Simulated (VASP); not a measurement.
Here is a VASP 6.6.1 calculation.

File INCAR:

```
SYSTEM = NbSiAs
PREC = Accurate ; ENCUT = 600
EDIFF = 1E-6 ; ISMEAR = 0
SIGMA = 0.1 ; LREAL = .False.
LASPH = .True. ; NELM = 80
ALGO = Normal ; ISIF = 3
LWAVE = .False. ; LCHARG = .False.
GGA = PS ; IBRION = 2
NSW = 100 ; EDIFFG = -0.01
```

KPOINTS

```
Automatic mesh
0
Gamma
  10 10 6
  0 0 0
```

The input POSCAR:

```
NbSiAs
1.0
    3.4908000000      0.0000000000      0.0000000000
    0.0000000000      3.4908000000      0.0000000000
    0.0000000000      0.0000000000      7.8992000000
Nb Si As
2 2 2
Direct
    0.5000000000      0.0000000000      0.2558000000
    0.0000000000      0.5000000000      0.7442000000
    0.0000000000      0.0000000000      0.0000000000
    0.5000000000      0.5000000000      0.0000000000
    0.5000000000      0.0000000000      0.6117000000
    0.0000000000      0.5000000000      0.3883000000
```

Potentials or basis: VASP PAW PBE potentials, release 64 (Nb_sv, Si, As).

The run is started by

```bash
$ cat potpaw_PBE.64/Nb_sv/POTCAR potpaw_PBE.64/Si/POTCAR potpaw_PBE.64/As/POTCAR > POTCAR
$ mpirun -np 1 vasp_std > vasp.out
```

**Question.** Predict the band gap on the k mesh.

**Answer.** Zero (bands 22 and 23 overlap by 0.69 eV).

**Question.** What does it give for the relaxed volume?

**Answer.** 15.86 Å³/atom.

**Question.** Estimate the space group after relaxing (to 0.1 Å).

**Answer.** P4/nmm (No. 129).

Final structure:
```
Nb Si As
1.0
     3.47631    0.00000    0.00000
     0.00000    3.47631    0.00000
     0.00000    0.00000    7.87257
Nb Si As
2 2 2
Direct
  0.50000 0.00000 0.25451
  0.00000 0.50000 0.74549
  0.00000 0.00000 0.00000
  0.50000 0.50000 0.00000
  0.50000 0.00000 0.61106
  0.00000 0.50000 0.38894
```

Caveat: the PAW data sets were made with another functional, which shifts forces and pressure a little.

Cost: the PBEsol cell relaxation behind this (6 atoms in its input) took 27 min on one MPI rank of AMD EPYC 7R43 (Zen 3). The host was shared with other jobs.
